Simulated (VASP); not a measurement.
# KI in VASP: how settings move the PBE single point

Aim: see what changed inputs do to the PBE single point of KI (database structure), under +5.7 % strain along y alone.

The runs shown are made with VASP 6.6.1. PAW datasets, plane waves. (Simulation; spin polarisation is off.)

## (1) The cell

The cell comes from an earlier relaxation with r2SCAN in another program, then strained, with the atoms relaxed again.

Space group P4/mmm (No. 123), tetragonal; conventional cell a = 4.291 Å, c = 4.534 Å, 41.74 Å³ an atom. Near K stand 8 I at 3.79 Å and 4 K at 4.29 Å; near I stand 8 K at 3.79 Å and 4 I at 4.29 Å.

The structure in full:

```cif
data_structure
_symmetry_space_group_name_H-M 'P 1'
_symmetry_Int_Tables_number 1
_cell_length_a 4.2911
_cell_length_b 4.5340
_cell_length_c 4.2911
_cell_angle_alpha 90.000
_cell_angle_beta 90.000
_cell_angle_gamma 90.000
_cell_volume 83.49
loop_
_atom_site_label
_atom_site_type_symbol
_atom_site_fract_x
_atom_site_fract_y
_atom_site_fract_z
_atom_site_occupancy
K1 K 0.00000 0.00000 0.00000 1
I1 I 0.50000 0.50000 0.50000 1
```

## (2) The reference run

INCAR reads:

```
ENCUT = 520.000000
SIGMA = 0.020000
EDIFF = 1.00e-07
GGA = PE
PREC = Accurate
IBRION = -1
ISIF = 2
ISMEAR = -1
NBANDS = 15
NELM = 120
NSW = 0
LASPH = .TRUE.
LCHARG = .FALSE.
LWAVE = .FALSE.
LREAL = .FALSE.
```

KPOINTS reads:

```
KPOINTS created by Atomic Simulation Environment
0
Gamma
6 6 6
0 0 0
```

POSCAR reads:

```
K  I
 1.0000000000000000
     4.2910852517000002    0.0000000000000000    0.0000000000000000
     0.0000000000000000    4.5339606769999996    0.0000000000000000
     0.0000000000000000    0.0000000000000000    4.2910852517000002
 K   I
   1   1
Cartesian
  0.0000000000000000  0.0000000000000000  0.0000000000000000
  2.1455426258499997  2.2669803384999998  2.1455426258499997
```

A file KPOINTS_OPT adds named points for the levels; it doesn't enter the self-consistent loop.

Potentials: the recommended PBE PAW datasets, 16 valence electrons.

The run is started by

```
> mpirun -np 1 vasp_std
```

The closing lines of the self-consistent loop in OSZICAR:

```text
DAV:  11    -0.541058777921E+01   -0.18169E-04   -0.27480E-05  1501   0.338E-02    0.169E-02
DAV:  12    -0.541058737644E+01    0.40277E-06   -0.99449E-07  1655   0.744E-03    0.738E-03
DAV:  13    -0.541058745632E+01   -0.79880E-07   -0.22315E-07  1487   0.262E-03
   1 F= -.54105875E+01 E0= -.54105875E+01  d E =-.180502E-12
```

Run time: 32 s. Hardware: 1 MPI rank of Intel Xeon Platinum 8488C, shared host; peak memory 0.22 GiB.

It gives: energy (σ→0) -5.4106 eV, pressure -0.20 GPa, gap on the mesh 3.06 eV.

## (3) Try 1

INCAR: that of step 2 with these lines changed.

```diff
@@ -15 +15,3 @@
 LREAL = .FALSE.
+IVDW = 12
+LMAXMIX = 4
```

KPOINTS is that of step 2.

POSCAR is that of step 2.

The run is started by

```
> mpirun -np 1 vasp_std
```

Standard output, without the iteration lines:

```text
POSCAR found type information on POSCAR K I
 POSCAR found :  2 types and       2 ions
 LDA part: xc-table for (Slater+PW92), standard interpolation
 POSCAR, INCAR and KPOINTS ok, starting setup
 FFT: planning ... GRIDC
 FFT: planning ... GRID_SOFT
 FFT: planning ... GRID
 WAVECAR not read
 entering main loop
```

OSZICAR:

```text
N       E                     dE             d eps       ncg     rms          rms(c)
DAV:   1     0.878240052013E+02    0.87824E+02   -0.64932E+03  1200   0.913E+02
DAV:   2    -0.283805280647E+00   -0.88108E+02   -0.82439E+02  1543   0.214E+02
DAV:   3    -0.529461570151E+01   -0.50108E+01   -0.49890E+01  1674   0.441E+01
DAV:   4    -0.553216123894E+01   -0.23755E+00   -0.23746E+00  1898   0.844E+00
DAV:   5    -0.553419475649E+01   -0.20335E-02   -0.20335E-02  1666   0.810E-01    0.245E+00
DAV:   6    -0.543092622714E+01    0.10327E+00   -0.74764E-02  1564   0.171E+00    0.176E+00
DAV:   7    -0.540763120119E+01    0.23295E-01   -0.94511E-02  1620   0.169E+00    0.735E-01
DAV:   8    -0.541036608342E+01   -0.27349E-02   -0.13217E-02  1417   0.734E-01    0.145E-01
DAV:   9    -0.541050396270E+01   -0.13788E-03   -0.64906E-04  1690   0.164E-01    0.713E-02
DAV:  10    -0.541056960900E+01   -0.65646E-04   -0.10599E-04  1556   0.623E-02    0.161E-02
DAV:  11    -0.541058777926E+01   -0.18170E-04   -0.27481E-05  1501   0.338E-02    0.169E-02
DAV:  12    -0.541058737642E+01    0.40285E-06   -0.99445E-07  1655   0.744E-03    0.738E-03
DAV:  13    -0.541058745632E+01   -0.79899E-07   -0.22315E-07  1487   0.262E-03
   1 F= -.59009638E+01 E0= -.59009638E+01  d E =-.180502E-12
```

Parts of OUTCAR:

```text
k-points           NKPTS =     40   k-points in BZ     NKDIM =     40   number of bands    NBANDS=     15

   NELECT =      16.0000    total number of electrons

   dimension x,y,z NGX =    32 NGY =   36 NGZ =   32
   dimension x,y,z NGXF=    64 NGYF=   72 NGZF=   64

  energy-cutoff  :      520.00
  volume of cell :       83.49
      direct lattice vectors                 reciprocal lattice vectors
     4.291085252  0.000000000  0.000000000     0.233041280  0.000000000  0.000000000
     0.000000000  4.533960677  0.000000000     0.000000000  0.220557713  0.000000000
     0.000000000  0.000000000  4.291085252     0.000000000  0.000000000  0.233041280

 k-points in reciprocal lattice and weights: KPOINTS created by Atomic Simulation Env
   0.00000000  0.00000000  0.00000000       0.005
   0.16666667  0.00000000  0.00000000       0.019
   0.33333333  0.00000000  0.00000000       0.019
   0.50000000  0.00000000  0.00000000       0.009
   0.00000000  0.16666667  0.00000000       0.009
   0.16666667  0.16666667  0.00000000       0.037
   0.33333333  0.16666667  0.00000000       0.037
   0.50000000  0.16666667  0.00000000       0.019
[... 32 more k-points ...]

 E-fermi :   1.1389

 k-point     1 :       0.0000    0.0000    0.0000
  band No.  band energies     occupation
      1     -28.9116      2.00000
      2     -12.3639      2.00000
      3     -12.3639      2.00000
      4     -12.3588      2.00000
      5     -10.4821      2.00000
      6      -0.0117      2.00000
      7       0.3311      2.00000
      8       0.3311      2.00000
      9       3.7014      0.00000
     10       5.3307      0.00000
     11       5.5132      0.00000
     12       8.7499      0.00000
     13       8.7499      0.00000
     14       9.0698      0.00000
     15      10.6052      0.00000

 k-point     2 :       0.1667    0.0000    0.0000
  band No.  band energies     occupation
      1     -28.9104      2.00000
      2     -12.3990      2.00000
      3     -12.3614      2.00000
      4     -12.3560      2.00000
      5     -10.4175      2.00000
      6      -0.3011      2.00000
      7       0.0121      2.00000
      8       0.3578      2.00000
      9       4.2295      0.00000
     10       5.5854      0.00000
     11       6.1177      0.00000
     12       8.6199      0.00000
     13       8.8656      0.00000
     14       8.9359      0.00000
     15      10.0477      0.00000

 k-point     3 :       0.3333    0.0000    0.0000
  band No.  band energies     occupation
      1     -28.9082      2.00000
      2     -12.4655      2.00000
      3     -12.3564      2.00000
      4     -12.3503      2.00000
      5     -10.2872      2.00000
      6      -1.2019      2.00000
      7       0.0604      2.00000
      8       0.4120      2.00000
      9       5.1623      0.00000
     10       6.1652      0.00000
     11       7.2139      0.00000
     12       8.5199      0.00000
     13       8.6238      0.00000
     14       8.8300      0.00000
     15       9.1427      0.00000

[... the tables of k-points 4 to 40 left out ...]

  Total      -0.33050    -1.10316    -0.33050     0.00000     0.00000     0.00000
  in kB      -6.34257   -21.17070    -6.34257     0.00000     0.00000     0.00000
  external pressure =      -11.29 kB  Pullay stress =        0.00 kB

 POSITION                                       TOTAL-FORCE (eV/Angst)
 -----------------------------------------------------------------------------------
      0.00000      0.00000      0.00000         0.000000      0.000000      0.000000
      2.14554      2.26698      2.14554         0.000000      0.000000      0.000000
 -----------------------------------------------------------------------------------
    total drift:                                0.000000     -0.000000     -0.000000

  FREE ENERGIE OF THE ION-ELECTRON SYSTEM (eV)
  ---------------------------------------------------
  free  energy   TOTEN  =        -5.9009637858 eV

  energy  without entropy=       -5.9009637858  energy(sigma->0) =       -5.90096379
```

It took 30 s on 1 MPI rank of Intel Xeon Platinum 8488C, shared host; peak memory 0.2 GiB.

Changed: IVDW = 12, LMAXMIX = 4. VASP runs to the end. Its total energy is on another scale than the reference's; the pressure goes from -0.2 to -1.1 GPa. The dispersion term adds attraction between the atoms and leaves the bands as they are.

## (4) Try 2

INCAR reads:

```
ENCUT = 520.000000
EDIFF = 1.00e-07
GGA = PE
PREC = Accurate
IBRION = -1
ISIF = 2
NBANDS = 15
NELM = 120
NSW = 0
LASPH = .TRUE.
LCHARG = .FALSE.
LWAVE = .FALSE.
LREAL = .FALSE.
ISMEAR = 1
SIGMA = 0.2
BMIX = 0.5
```

KPOINTS is that of step 2.

POSCAR is that of step 2.

The run is started by

```
> mpirun -np 1 vasp_std
```

Printed to the terminal (iteration lines stand in OSZICAR):

```text
POSCAR found type information on POSCAR K I
 POSCAR found :  2 types and       2 ions
 LDA part: xc-table for (Slater+PW92), standard interpolation
 POSCAR, INCAR and KPOINTS ok, starting setup
 FFT: planning ... GRIDC
 FFT: planning ... GRID_SOFT
 FFT: planning ... GRID
 WAVECAR not read
 entering main loop
```

OSZICAR:

```text
N       E                     dE             d eps       ncg     rms          rms(c)
DAV:   1     0.878248171081E+02    0.87825E+02   -0.64932E+03  1200   0.913E+02
DAV:   2    -0.283540286134E+00   -0.88108E+02   -0.82433E+02  1543   0.214E+02
DAV:   3    -0.529228075066E+01   -0.50087E+01   -0.49885E+01  1674   0.441E+01
DAV:   4    -0.552989073680E+01   -0.23761E+00   -0.23752E+00  1898   0.844E+00
DAV:   5    -0.553192479220E+01   -0.20341E-02   -0.20340E-02  1666   0.810E-01    0.245E+00
DAV:   6    -0.541118785550E+01    0.12074E+00   -0.12548E-01  1564   0.228E+00    0.188E+00
DAV:   7    -0.540557746245E+01    0.56104E-02   -0.61871E-02  1655   0.136E+00    0.970E-01
DAV:   8    -0.540845930736E+01   -0.28818E-02   -0.97584E-03  1428   0.663E-01    0.135E-01
DAV:   9    -0.540864841263E+01   -0.18911E-03   -0.57441E-04  1711   0.150E-01    0.638E-02
DAV:  10    -0.540869966602E+01   -0.51253E-04   -0.72591E-05  1452   0.550E-02    0.208E-02
DAV:  11    -0.540871248916E+01   -0.12823E-04   -0.16669E-05  1473   0.275E-02    0.598E-03
DAV:  12    -0.540871251642E+01   -0.27260E-07   -0.11637E-06  1620   0.769E-03    0.436E-03
DAV:  13    -0.540871251862E+01   -0.22010E-08   -0.98346E-08  1268   0.219E-03
   1 F= -.54087125E+01 E0= -.54103080E+01  d E =0.478634E-02
```

OUTCAR, selected sections:

```text
k-points           NKPTS =     40   k-points in BZ     NKDIM =     40   number of bands    NBANDS=     15

   NELECT =      16.0000    total number of electrons

   dimension x,y,z NGX =    32 NGY =   36 NGZ =   32
   dimension x,y,z NGXF=    64 NGYF=   72 NGZF=   64

  energy-cutoff  :      520.00
  volume of cell :       83.49
      direct lattice vectors                 reciprocal lattice vectors
     4.291085252  0.000000000  0.000000000     0.233041280  0.000000000  0.000000000
     0.000000000  4.533960677  0.000000000     0.000000000  0.220557713  0.000000000
     0.000000000  0.000000000  4.291085252     0.000000000  0.000000000  0.233041280

 k-points in reciprocal lattice and weights: KPOINTS created by Atomic Simulation Env
   0.00000000  0.00000000  0.00000000       0.005
   0.16666667  0.00000000  0.00000000       0.019
   0.33333333  0.00000000  0.00000000       0.019
   0.50000000  0.00000000  0.00000000       0.009
   0.00000000  0.16666667  0.00000000       0.009
   0.16666667  0.16666667  0.00000000       0.037
   0.33333333  0.16666667  0.00000000       0.037
   0.50000000  0.16666667  0.00000000       0.019
[... 32 more k-points ...]

 E-fermi :   0.6850

 k-point     1 :       0.0000    0.0000    0.0000
  band No.  band energies     occupation
      1     -28.9109      2.00000
      2     -12.3632      2.00000
      3     -12.3632      2.00000
      4     -12.3582      2.00000
      5     -10.4830      2.00000
      6      -0.0119      2.00001
      7       0.3301      2.03086
      8       0.3301      2.03086
      9       3.7014     -0.00000
     10       5.3306      0.00000
     11       5.5132      0.00000
     12       8.7501      0.00000
     13       8.7501      0.00000
     14       9.0701      0.00000
     15      10.6049      0.00000

 k-point     2 :       0.1667    0.0000    0.0000
  band No.  band energies     occupation
      1     -28.9097      2.00000
      2     -12.3983      2.00000
      3     -12.3607      2.00000
      4     -12.3554      2.00000
      5     -10.4185      2.00000
      6      -0.3020      2.00000
      7       0.0119      2.00002
      8       0.3567      2.04234
      9       4.2295     -0.00000
     10       5.5853      0.00000
     11       6.1176      0.00000
     12       8.6200      0.00000
     13       8.8658      0.00000
     14       8.9361      0.00000
     15      10.0476      0.00000

 k-point     3 :       0.3333    0.0000    0.0000
  band No.  band energies     occupation
      1     -28.9075      2.00000
      2     -12.4649      2.00000
      3     -12.3557      2.00000
      4     -12.3497      2.00000
      5     -10.2881      2.00000
      6      -1.2028      2.00000
      7       0.0602      2.00009
      8       0.4109      2.06561
      9       5.1624      0.00000
     10       6.1652      0.00000
     11       7.2138      0.00000
     12       8.5199      0.00000
     13       8.6237      0.00000
     14       8.8301      0.00000
     15       9.1429      0.00000

[... the tables of k-points 4 to 40 left out ...]

  Total        0.1483115     -0.6214602      0.1483115      0.0000000      0.0000000      0.0000000
  in kB        2.8462530    -11.9264679      2.8462530      0.0000000      0.0000000      0.0000000
  external PRESSURE =      -2.0779873 kB  Pullay stress =       0.0000000 kB

 POSITION                                       TOTAL-FORCE (eV/Angst)
 -----------------------------------------------------------------------------------
      0.00000      0.00000      0.00000         0.000000      0.000000      0.000000
      2.14554      2.26698      2.14554         0.000000      0.000000      0.000000
 -----------------------------------------------------------------------------------
    total drift:                                0.000000     -0.000000     -0.000000

  FREE ENERGIE OF THE ION-ELECTRON SYSTEM (eV)
  ---------------------------------------------------
  free  energy   TOTEN  =        -5.4087125186 eV

  energy  without entropy=       -5.4134988553  energy(sigma->0) =       -5.41030796
```

Run time: 33 s. Hardware: 1 MPI rank of Intel Xeon Platinum 8488C, shared host; peak memory 0.19 GiB.

Changed: ISMEAR = 1, SIGMA = 0.2, BMIX = 0.5. The run ends normally. Against the reference the energy moves by +0.1 meV/atom. Methfessel–Paxton smearing doesn't suit an insulator: it can give occupations over two and under zero at the band edges, with a Fermi level inside a band.

## (5) Try 3

INCAR: that of step 2 with these lines changed.

```diff
@@ -15 +15,2 @@
 LREAL = .FALSE.
+ALGO = Fast
```

KPOINTS is that of step 2.

POSCAR is that of step 2.

The run is started by

```
> mpirun -np 1 vasp_std
```

Standard output, without the iteration lines:

```text
POSCAR found type information on POSCAR K I
 POSCAR found :  2 types and       2 ions
 LDA part: xc-table for (Slater+PW92), standard interpolation
 POSCAR, INCAR and KPOINTS ok, starting setup
 FFT: planning ... GRIDC
 FFT: planning ... GRID_SOFT
 FFT: planning ... GRID
 WAVECAR not read
 entering main loop
WARNING in EDDRMM: call to ZHEGV failed, returncode =   8  4      6
WARNING in EDDRMM: call to ZHEGV failed, returncode =   8  4      8
WARNING in EDDRMM: call to ZHEGV failed, returncode =   8  4      8
WARNING in EDDRMM: call to ZHEGV failed, returncode =   8  4      6
WARNING in EDDRMM: call to ZHEGV failed, returncode =   6  3      7
WARNING in EDDRMM: call to ZHEGV failed, returncode =   6  3      9
WARNING in EDDRMM: call to ZHEGV failed, returncode =   6  3      6
 num prob  num prob RMM:  18    -0.541058742060E+01   -0.65071E-07   -0.46635E-07  1463   0.295E-03
```

OSZICAR:

```text
N       E                     dE             d eps       ncg     rms          rms(c)
DAV:   1     0.878240052013E+02    0.87824E+02   -0.64932E+03  1200   0.913E+02
DAV:   2    -0.283805280647E+00   -0.88108E+02   -0.82439E+02  1543   0.214E+02
DAV:   3    -0.529461570151E+01   -0.50108E+01   -0.49890E+01  1674   0.441E+01
DAV:   4    -0.553216123894E+01   -0.23755E+00   -0.23746E+00  1898   0.844E+00
DAV:   5    -0.553419475649E+01   -0.20335E-02   -0.20335E-02  1666   0.810E-01    0.245E+00
RMM:   6    -0.543113705136E+01    0.10306E+00   -0.75912E-02  1497   0.107E+00    0.172E+00
RMM:   7    -0.540849813592E+01    0.22639E-01   -0.10557E-01  1733   0.135E+00    0.712E-01
RMM:   8    -0.541038409058E+01   -0.18860E-02   -0.64407E-03  1606   0.546E-01    0.127E-01
RMM:   9    -0.541044269979E+01   -0.58609E-04   -0.16272E-03  1772   0.207E-01    0.519E-02
RMM:  10    -0.541055359819E+01   -0.11090E-03   -0.42471E-04  1741   0.122E-01    0.335E-02
RMM:  11    -0.541058007533E+01   -0.26477E-04   -0.14231E-04  1921   0.593E-02    0.124E-02
RMM:  12    -0.541058261111E+01   -0.25358E-05   -0.48830E-05  1982   0.317E-02    0.642E-03
RMM:  13    -0.541058499935E+01   -0.23882E-05   -0.18909E-05  2065   0.190E-02    0.371E-03
RMM:  14    -0.541058625513E+01   -0.12558E-05   -0.77858E-06  1969   0.115E-02    0.306E-03
RMM:  15    -0.541058679213E+01   -0.53700E-06   -0.34962E-06  1792   0.753E-03    0.277E-03
RMM:  16    -0.541058723893E+01   -0.44680E-06   -0.18042E-06  1877   0.615E-03    0.943E-04
RMM:  17    -0.541058735553E+01   -0.11660E-06   -0.94191E-07  1702   0.426E-03    0.292E-04
RMM:  18    -0.541058742060E+01   -0.65071E-07   -0.46635E-07  1463   0.295E-03
   1 F= -.54105874E+01 E0= -.54105874E+01  d E =-.181735E-12
```

From OUTCAR:

```text
k-points           NKPTS =     40   k-points in BZ     NKDIM =     40   number of bands    NBANDS=     15

   NELECT =      16.0000    total number of electrons

   dimension x,y,z NGX =    32 NGY =   36 NGZ =   32
   dimension x,y,z NGXF=    64 NGYF=   72 NGZF=   64

  energy-cutoff  :      520.00
  volume of cell :       83.49
      direct lattice vectors                 reciprocal lattice vectors
     4.291085252  0.000000000  0.000000000     0.233041280  0.000000000  0.000000000
     0.000000000  4.533960677  0.000000000     0.000000000  0.220557713  0.000000000
     0.000000000  0.000000000  4.291085252     0.000000000  0.000000000  0.233041280

 k-points in reciprocal lattice and weights: KPOINTS created by Atomic Simulation Env
   0.00000000  0.00000000  0.00000000       0.005
   0.16666667  0.00000000  0.00000000       0.019
   0.33333333  0.00000000  0.00000000       0.019
   0.50000000  0.00000000  0.00000000       0.009
   0.00000000  0.16666667  0.00000000       0.009
   0.16666667  0.16666667  0.00000000       0.037
   0.33333333  0.16666667  0.00000000       0.037
   0.50000000  0.16666667  0.00000000       0.019
[... 32 more k-points ...]

 E-fermi :   1.1389

 k-point     1 :       0.0000    0.0000    0.0000
  band No.  band energies     occupation
      1     -28.9116      2.00000
      2     -12.3639      2.00000
      3     -12.3639      2.00000
      4     -12.3588      2.00000
      5     -10.4818      2.00000
      6      -0.0116      2.00000
      7       0.3313      2.00000
      8       0.3313      2.00000
      9       3.7015      0.00000
     10       5.3307      0.00000
     11       5.5133      0.00000
     12       8.7498      0.00000
     13       8.7498      0.00000
     14       9.0698      0.00000
     15      10.6053      0.00000

 k-point     2 :       0.1667    0.0000    0.0000
  band No.  band energies     occupation
      1     -28.9105      2.00000
      2     -12.3990      2.00000
      3     -12.3614      2.00000
      4     -12.3560      2.00000
      5     -10.4173      2.00000
      6      -0.3009      2.00000
      7       0.0122      2.00000
      8       0.3579      2.00000
      9       4.2296      0.00000
     10       5.5855      0.00000
     11       6.1178      0.00000
     12       8.6198      0.00000
     13       8.8655      0.00000
     14       8.9359      0.00000
     15      10.0477      0.00000

 k-point     3 :       0.3333    0.0000    0.0000
  band No.  band energies     occupation
      1     -28.9082      2.00000
      2     -12.4656      2.00000
      3     -12.3565      2.00000
      4     -12.3503      2.00000
      5     -10.2869      2.00000
      6      -1.2017      2.00000
      7       0.0605      2.00000
      8       0.4122      2.00000
      9       5.1624      0.00000
     10       6.1653      0.00000
     11       7.2141      0.00000
     12       8.5200      0.00000
     13       8.6239      0.00000
     14       8.8300      0.00000
     15       9.1427      0.00000

[... the tables of k-points 4 to 40 left out ...]

  Total        0.1528483     -0.6191381      0.1528483     -0.0000000      0.0000000      0.0000000
  in kB        2.9333185    -11.8819056      2.9333185     -0.0000000      0.0000000      0.0000000
  external PRESSURE =      -2.0050895 kB  Pullay stress =       0.0000000 kB

 POSITION                                       TOTAL-FORCE (eV/Angst)
 -----------------------------------------------------------------------------------
      0.00000      0.00000      0.00000         0.000000      0.000000      0.000000
      2.14554      2.26698      2.14554         0.000000      0.000000      0.000000
 -----------------------------------------------------------------------------------
    total drift:                                0.000000     -0.000000     -0.000000

  FREE ENERGIE OF THE ION-ELECTRON SYSTEM (eV)
  ---------------------------------------------------
  free  energy   TOTEN  =        -5.4105874206 eV

  energy  without entropy=       -5.4105874206  energy(sigma->0) =       -5.41058742
```

It took 46 s on 1 MPI rank of Intel Xeon Platinum 8488C, shared host; peak memory 0.21 GiB.

Changed: ALGO = Fast. The run ends normally. Against the reference the energy moves by less than 0.1 meV/atom. These tags change the road and not the goal, and the results agree.

[end of part 1 of 2]
